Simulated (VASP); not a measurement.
# KCaF3 (P4/mmm) in VASP: notebook

KCaF3 is run at these levels: PBEsol; tasks: single point.

Program: VASP 6.6.1. These are calculated values, not measurements. Logs are shortened: lines on timing, memory, paths and dates and some standing lists are left out, and cuts for length are marked.

**1. The cell of the first run**

It takes space group P4/mmm (No. 123, tetragonal). The conventional cell has a = 4.549 Å, b = 4.549 Å, c = 4.415 Å, α = 90.00°, β = 90.00°, γ = 90.00°. K (site symmetry 4/mmm) has 12 F at 3.17 to 3.22 Å and 8 Ca at 3.90 Å within 4.2 Å. Ca (site symmetry 4/mmm) has 6 F at 2.21 to 2.27 Å within 2.9 Å. Within 3.0 Å of F (site symmetry mmm) lie 2 Ca at 2.27 Å. F (site symmetry 4/mmm) has 2 Ca at 2.21 Å within 2.9 Å.

**2. Single point, PBEsol (strain +0.015 along x and y, -0.015 along z)**

File INCAR:

```
ALGO     = Normal         # electronic algorithm
EDIFF    = 1E-6           # SCF threshold, eV
ENCUT    = 520            # plane-wave cutoff, eV
GGA      = PS             # functional
ISIF     = 2              # what is computed and relaxed
ISMEAR   = 0              # smearing method
LASPH    = T              # aspherical terms in the spheres
LCHARG   = F              # write CHGCAR
LREAL    = F              # projectors in reciprocal space
LWAVE    = F              # write WAVECAR
NBANDS   = 28             # bands
NELM     = 60             # most SCF steps
PREC     = Accurate       # precision mode
SIGMA    = 0.05           # smearing width, eV
```

File KPOINTS:

```
k-points
0
Gamma
  6 6 6
```

File POSCAR:

```
KCaF3
1.0
    4.5489518900      0.0000000000      0.0000000000
    0.0000000000      4.5489518900      0.0000000000
    0.0000000000      0.0000000000      4.4145001100
K Ca F
1 1 3
Direct
    0.5000000000      0.5000000000      0.5000000000
    0.0000000000      0.0000000000      0.0000000000
    0.0000000000      0.5000000000      0.0000000000
    0.0000000000      0.0000000000      0.5000000000
    0.5000000000      0.0000000000      0.0000000000
```

Potentials or basis: VASP PAW PBE potentials, release 64 (K_sv, Ca_sv, F).

The run is started by

```
$ cat potpaw_PBE.64/K_sv/POTCAR potpaw_PBE.64/Ca_sv/POTCAR potpaw_PBE.64/F/POTCAR > POTCAR
$ mpirun -np 1 vasp_std > vasp.out
```

OUTCAR:

```text
EDIFF = 1E-6
   ENCUT = 520
   GGA = PS
   ISIF = 2
   ISMEAR = 0
   LASPH = T
   LREAL = F
   NELM = 60
   PREC = Accurate

 ion  position               nearest neighbor table
   1  0.500  0.500  0.500-
   2  0.000  0.000  0.000-   4 2.21   4 2.21   5 2.27   3 2.27   3 2.27   5 2.27
   3  0.000  0.500  0.000-   2 2.27   2 2.27
   4  0.000  0.000  0.500-   2 2.21   2 2.21
   5  0.500  0.000  0.000-   2 2.27   2 2.27

  LATTYP: Found a simple tetragonal cell.
 ALAT       =     4.5489518900
 C/A-ratio  =     0.9704433498

  Lattice vectors:

 A1 = (   4.5489518900,   0.0000000000,   0.0000000000)
 A2 = (   0.0000000000,   4.5489518900,   0.0000000000)
 A3 = (   0.0000000000,   0.0000000000,   4.4145001100)

Analysis of symmetry for initial positions (statically):
=====================================================================
 Subroutine PRICEL returns:
 Original cell was already a primitive cell.

 Routine SETGRP: Setting up the symmetry group for a
 simple tetragonal supercell.

 Subroutine GETGRP returns: Found 16 space group operations
 (whereof 16 operations were pure point group operations)
 out of a pool of 16 trial point group operations.

The static configuration has the point symmetry D_4h.

Analysis of symmetry for dynamics (positions and initial velocities):
=====================================================================
 Subroutine PRICEL returns:
 Original cell was already a primitive cell.

 Routine SETGRP: Setting up the symmetry group for a
 simple tetragonal supercell.

 Subroutine GETGRP returns: Found 16 space group operations
 (whereof 16 operations were pure point group operations)
 out of a pool of 16 trial point group operations.

The dynamic configuration has the point symmetry D_4h.

 Subroutine INISYM returns: Found 16 space group operations
 (whereof 16 operations are pure point group operations),
 and found     1 'primitive' translations

----------------------------------------------------------------------------------------

                                     Primitive cell

  volume of cell :      91.3491

  direct lattice vectors                    reciprocal lattice vectors
     4.548951890  0.000000000  0.000000000     0.219830859  0.000000000  0.000000000
     0.000000000  4.548951890  0.000000000     0.000000000  0.219830859  0.000000000
     0.000000000  0.000000000  4.414500110     0.000000000  0.000000000  0.226526215

  length of vectors
     4.548951890  4.548951890  4.414500110     0.219830859  0.219830859  0.226526215

  position of ions in fractional coordinates (direct lattice)
     0.500000000  0.500000000  0.500000000
     0.000000000  0.000000000  0.000000000
     0.000000000  0.500000000  0.000000000
     0.000000000  0.000000000  0.500000000
     0.500000000  0.000000000  0.000000000

  ion indices of the primitive-cell ions
   primitive index   ion index
                 1           1
                 2           2
                 3           3
                 4           4
                 5           5

----------------------------------------------------------------------------------------

 KPOINTS: k-points

Automatic generation of k-mesh.
 Grid dimensions read from file:
 generate k-points for:    6    6    6

 Generating k-lattice:

  Cartesian coordinates                     Fractional coordinates (reciprocal lattice)
     0.036638476  0.000000000  0.000000000     0.166666667  0.000000000  0.000000000
     0.000000000  0.036638476  0.000000000     0.000000000  0.166666667  0.000000000
     0.000000000  0.000000000  0.037754369     0.000000000  0.000000000  0.166666667

  Length of vectors
     0.036638476  0.036638476  0.037754369

  Shift w.r.t. Gamma in fractional coordinates (k-lattice)
     0.000000000  0.000000000  0.000000000

 Subroutine IBZKPT returns following result:
 ===========================================

 Found     40 irreducible k-points:

 Following reciprocal coordinates:
            Coordinates               Weight
  0.000000  0.000000  0.000000      1.000000
  0.166667  0.000000  0.000000      4.000000
  0.333333  0.000000  0.000000      4.000000
  0.500000  0.000000  0.000000      2.000000
  0.166667  0.166667  0.000000      4.000000
  0.333333  0.166667  0.000000      8.000000
[... 16 lines left out ...]
  0.333333  0.000000  0.333333      8.000000
  0.500000  0.000000  0.333333      4.000000
 [... further k-points ...]
   k-points           NKPTS =     40   k-points in BZ     NKDIM =     40   number of bands    NBANDS=     28
   number of dos      NEDOS =    301   number of ions     NIONS =      5
   total plane-waves  NPLWV =  46656
   dimension x,y,z NGX =    36 NGY =   36 NGZ =   36
   dimension x,y,z NGXF=    72 NGYF=   72 NGZF=   72
   ions per type =               1   1   3
   NGX,Y,Z   is equivalent  to a cutoff of  13.16, 13.16, 13.56 a.u.
   NGXF,Y,Z  is equivalent  to a cutoff of  26.31, 26.31, 27.11 a.u.
 SYSTEM =  unknown system
   PREC   = accura    normal or accurate (medium, high low for compatibility)
   ISTART =      0    job   : 0-new  1-cont  2-samecut
   ICHARG =      2    charge: 1-file 2-atom 10-const
   ISPIN  =      1    spin polarized calculation?
   LNONCOLLINEAR =      F non collinear calculations
   LSORBIT =      F    spin-orbit coupling
   LASPH  =      T    aspherical Exc in radial PAW
   ENCUT  =  520.0 eV  38.22 Ry    6.18 a.u.   8.46  8.46  8.21*2*pi/ulx,y,z
   NELM   =     60;   NELMIN=  2; NELMDL= -5     # of ELM steps
   EDIFF  = 0.1E-05   stopping-criterion for ELM
   LREAL  =      F    real-space projection
   EDIFFG = 0.1E-04   stopping-criterion for IOM
   NSW    =      0    number of steps for IOM
   IBRION =     -1    ionic relax: 0-MD 1-quasi-New 2-CG
   NFREE  =      0    steps in history (QN), initial steepest desc. (CG)
   ISIF   =      2    stress and relaxation
   ISYM   =      2    0-nonsym 1-usesym 2-fastsym
   POTIM  = 0.5000    time-step for ionic-motion
   TEBEG  =    0.0;   TEEND  =   0.0 temperature during run
   PSTRESS=    0.0 pullay stress
   NELECT =      40.0000    total number of electrons
   NUPDOWN=      -1.0000    fix difference up-down
   EMIN   =  10.00;   EMAX   =-10.00  energy-range for DOS
   EFERMI =   0.00;   METHOD = LEGACY
   ISMEAR =     0;   SIGMA  =   0.05  broadening in eV -4-tet -1-fermi 0-gaus
   EFERMI_NEDOS =   21; number of points for ismear=-14 and -15
   IALGO  =     38    algorithm
   IMIX   =      4    mixing-type and parameters
     AMIX     =   0.40;   BMIX     =  1.00
     AMIX_MAG =   1.60;   BMIX_MAG =  1.00
  volume/ion in A,a.u.               =      18.27       123.29
  Fermi-wavevector in a.u.,A,eV,Ry     =   1.243159  2.349230 21.027054  1.545445
  Thomas-Fermi vector in A             =   2.377482
   LORBIT       =      0    0 simple, 1 ext, 2 COOP (PROOUT), +10 PAW based schemes
   GGA     = PS    functional components
   LHFCALC =     F    Hartree Fock is set to
   AEXX    =    0.0000 exact exchange contribution
   IVDW    =     0    specifies the selected vdW correction
   LEPSILON=     F    determine dielectric tensor
   LRPA    =     F    only Hartree local field effects (RPA)
 non-spin polarized calculation
 Gauss-broadening in eV      SIGMA  =   0.05
  energy-cutoff  :      520.00
  volume of cell :       91.35
 maximum number of plane-waves:      2482
 NGX is ok and might be reduce to    36
   NGX = 17   NGY = 17   NGZ = 17

 number of electron      40.0000023 magnetization

 Free energy of the ion-electron system (eV)
  ---------------------------------------------------
  ext. energy  EPLUGINS =         0.00000000
  ---------------------------------------------------
  free energy    TOTEN  =       -26.23085162 eV

  energy without entropy =      -26.23085162  energy(sigma->0) =      -26.23085162

 E-fermi :  -2.4503     XC(G=0):  -8.5575

 val. band max:       -2.7190488044   @ k =   0.5000   0.5000   0.5000
 cond. band min:       3.2303134272   @ k =   0.0000   0.0000   0.0000
 fundamental gap:      5.9493622316
 Fermi energy:        -2.4503039553

 k-point     1 :       0.0000    0.0000    0.0000
  band No.  band energies     occupation
      1     -38.1115      2.00000
      2     -29.3099      2.00000
      3     -21.8406      2.00000
      4     -21.6774      2.00000
      5     -21.6251      2.00000
      6     -19.3580      2.00000
[... 20 lines left out ...]
     27       8.2217      0.00000
     28       8.3220      0.00000

 k-point     2 :       0.1667    0.0000    0.0000
  band No.  band energies     occupation
      1     -38.1105      2.00000
      2     -29.3092      2.00000
      3     -21.8515      2.00000
      4     -21.7666      2.00000
      5     -21.6492      2.00000
      6     -19.3570      2.00000
[... 20 lines left out ...]
     27       8.2431      0.00000
     28       8.5014      0.00000

 k-point     3 :       0.3333    0.0000    0.0000
  band No.  band energies     occupation
      1     -38.1086      2.00000
      2     -29.3078      2.00000
      3     -21.9944      2.00000
      4     -21.8292      2.00000
      5     -21.6532      2.00000
      6     -19.3551      2.00000
[... 20 lines left out ...]
     27       8.1143      0.00000
     28       8.7218      0.00000

 k-point     4 :       0.5000    0.0000    0.0000
  band No.  band energies     occupation
      1     -38.1076      2.00000
      2     -29.3071      2.00000
      3     -22.0817      2.00000
      4     -21.8326      2.00000
      5     -21.6537      2.00000
      6     -19.3541      2.00000
[... 578 lines left out ...]
     27       8.1165      0.00000
     28       8.5028      0.00000

 k-point    23 :       0.3333    0.0000    0.3333
  band No.  band energies     occupation
      1     -38.1038      2.00000
      2     -29.3050      2.00000
      3     -22.2498      2.00000
      4     -21.9925      2.00000
      5     -21.6594      2.00000
      6     -19.3188      2.00000
[... 20 lines left out ...]
     27       8.0481      0.00000
     28       8.6572      0.00000

 k-point    24 :       0.5000    0.0000    0.3333
  band No.  band energies     occupation
      1     -38.1029      2.00000
      2     -29.3043      2.00000
      3     -22.2498      2.00000
      4     -22.0820      2.00000
      5     -21.6598      2.00000
      6     -19.3179      2.00000
[... 20 lines left out ...]
     27       7.9844      0.00000
     28       8.7314      0.00000

 [... further k-points ...]
[... 5 lines left out ...]
  --------------------------------------------------------------------------------------
  -------------------------------------------------------------------------------------
  Total       -2.0422539     -2.0422539     -0.6389130      0.0000000     -0.0000000      0.0000000
  in kB      -35.8192179    -35.8192179    -11.2059341      0.0000000     -0.0000000      0.0000000
  external PRESSURE =     -27.6147900 kB  Pullay stress =       0.0000000 kB

 VOLUME and BASIS-vectors are now :
 -----------------------------------------------------------------------------
  energy-cutoff  :      520.00
  volume of cell :       91.35
      direct lattice vectors                 reciprocal lattice vectors
     4.548951890  0.000000000  0.000000000     0.219830859  0.000000000  0.000000000
     0.000000000  4.548951890  0.000000000     0.000000000  0.219830859  0.000000000
     0.000000000  0.000000000  4.414500110     0.000000000  0.000000000  0.226526215

 POSITION                                       TOTAL-FORCE (eV/Angst)
 -----------------------------------------------------------------------------------
      2.27448      2.27448      2.20725         0.000000      0.000000      0.000000
      0.00000      0.00000      0.00000         0.000000      0.000000      0.000000
      0.00000      2.27448      0.00000         0.000000      0.000000      0.000000
      0.00000      0.00000      2.20725         0.000000      0.000000      0.000000
      2.27448      0.00000      0.00000         0.000000      0.000000      0.000000
 -----------------------------------------------------------------------------------
    total drift:                                0.000000      0.000000     -0.000000

  FREE ENERGIE OF THE ION-ELECTRON SYSTEM (eV)
  ---------------------------------------------------
  free  energy   TOTEN  =       -26.2308516213 eV

  energy  without entropy=      -26.2308516213  energy(sigma->0) =      -26.23085162
```

It took 2 min on 1 thread of Intel Xeon Platinum 8375C at 2.90GHz (Ice Lake), shared host; peak memory 0.26 GiB.

What came out:

- Free energy: -26.2309 eV
- Pressure: -2.8 GPa
- Band gap on the k mesh: 5.95 eV (least direct gap 6.13 eV)

Caveat: the cell differs from its parent crystal (strain +0.015 along x and y, -0.015 along z); the PAW data sets were made with another functional, which shifts forces and pressure a little. A k mesh can miss the band edges.

[end of part 1 of 2]
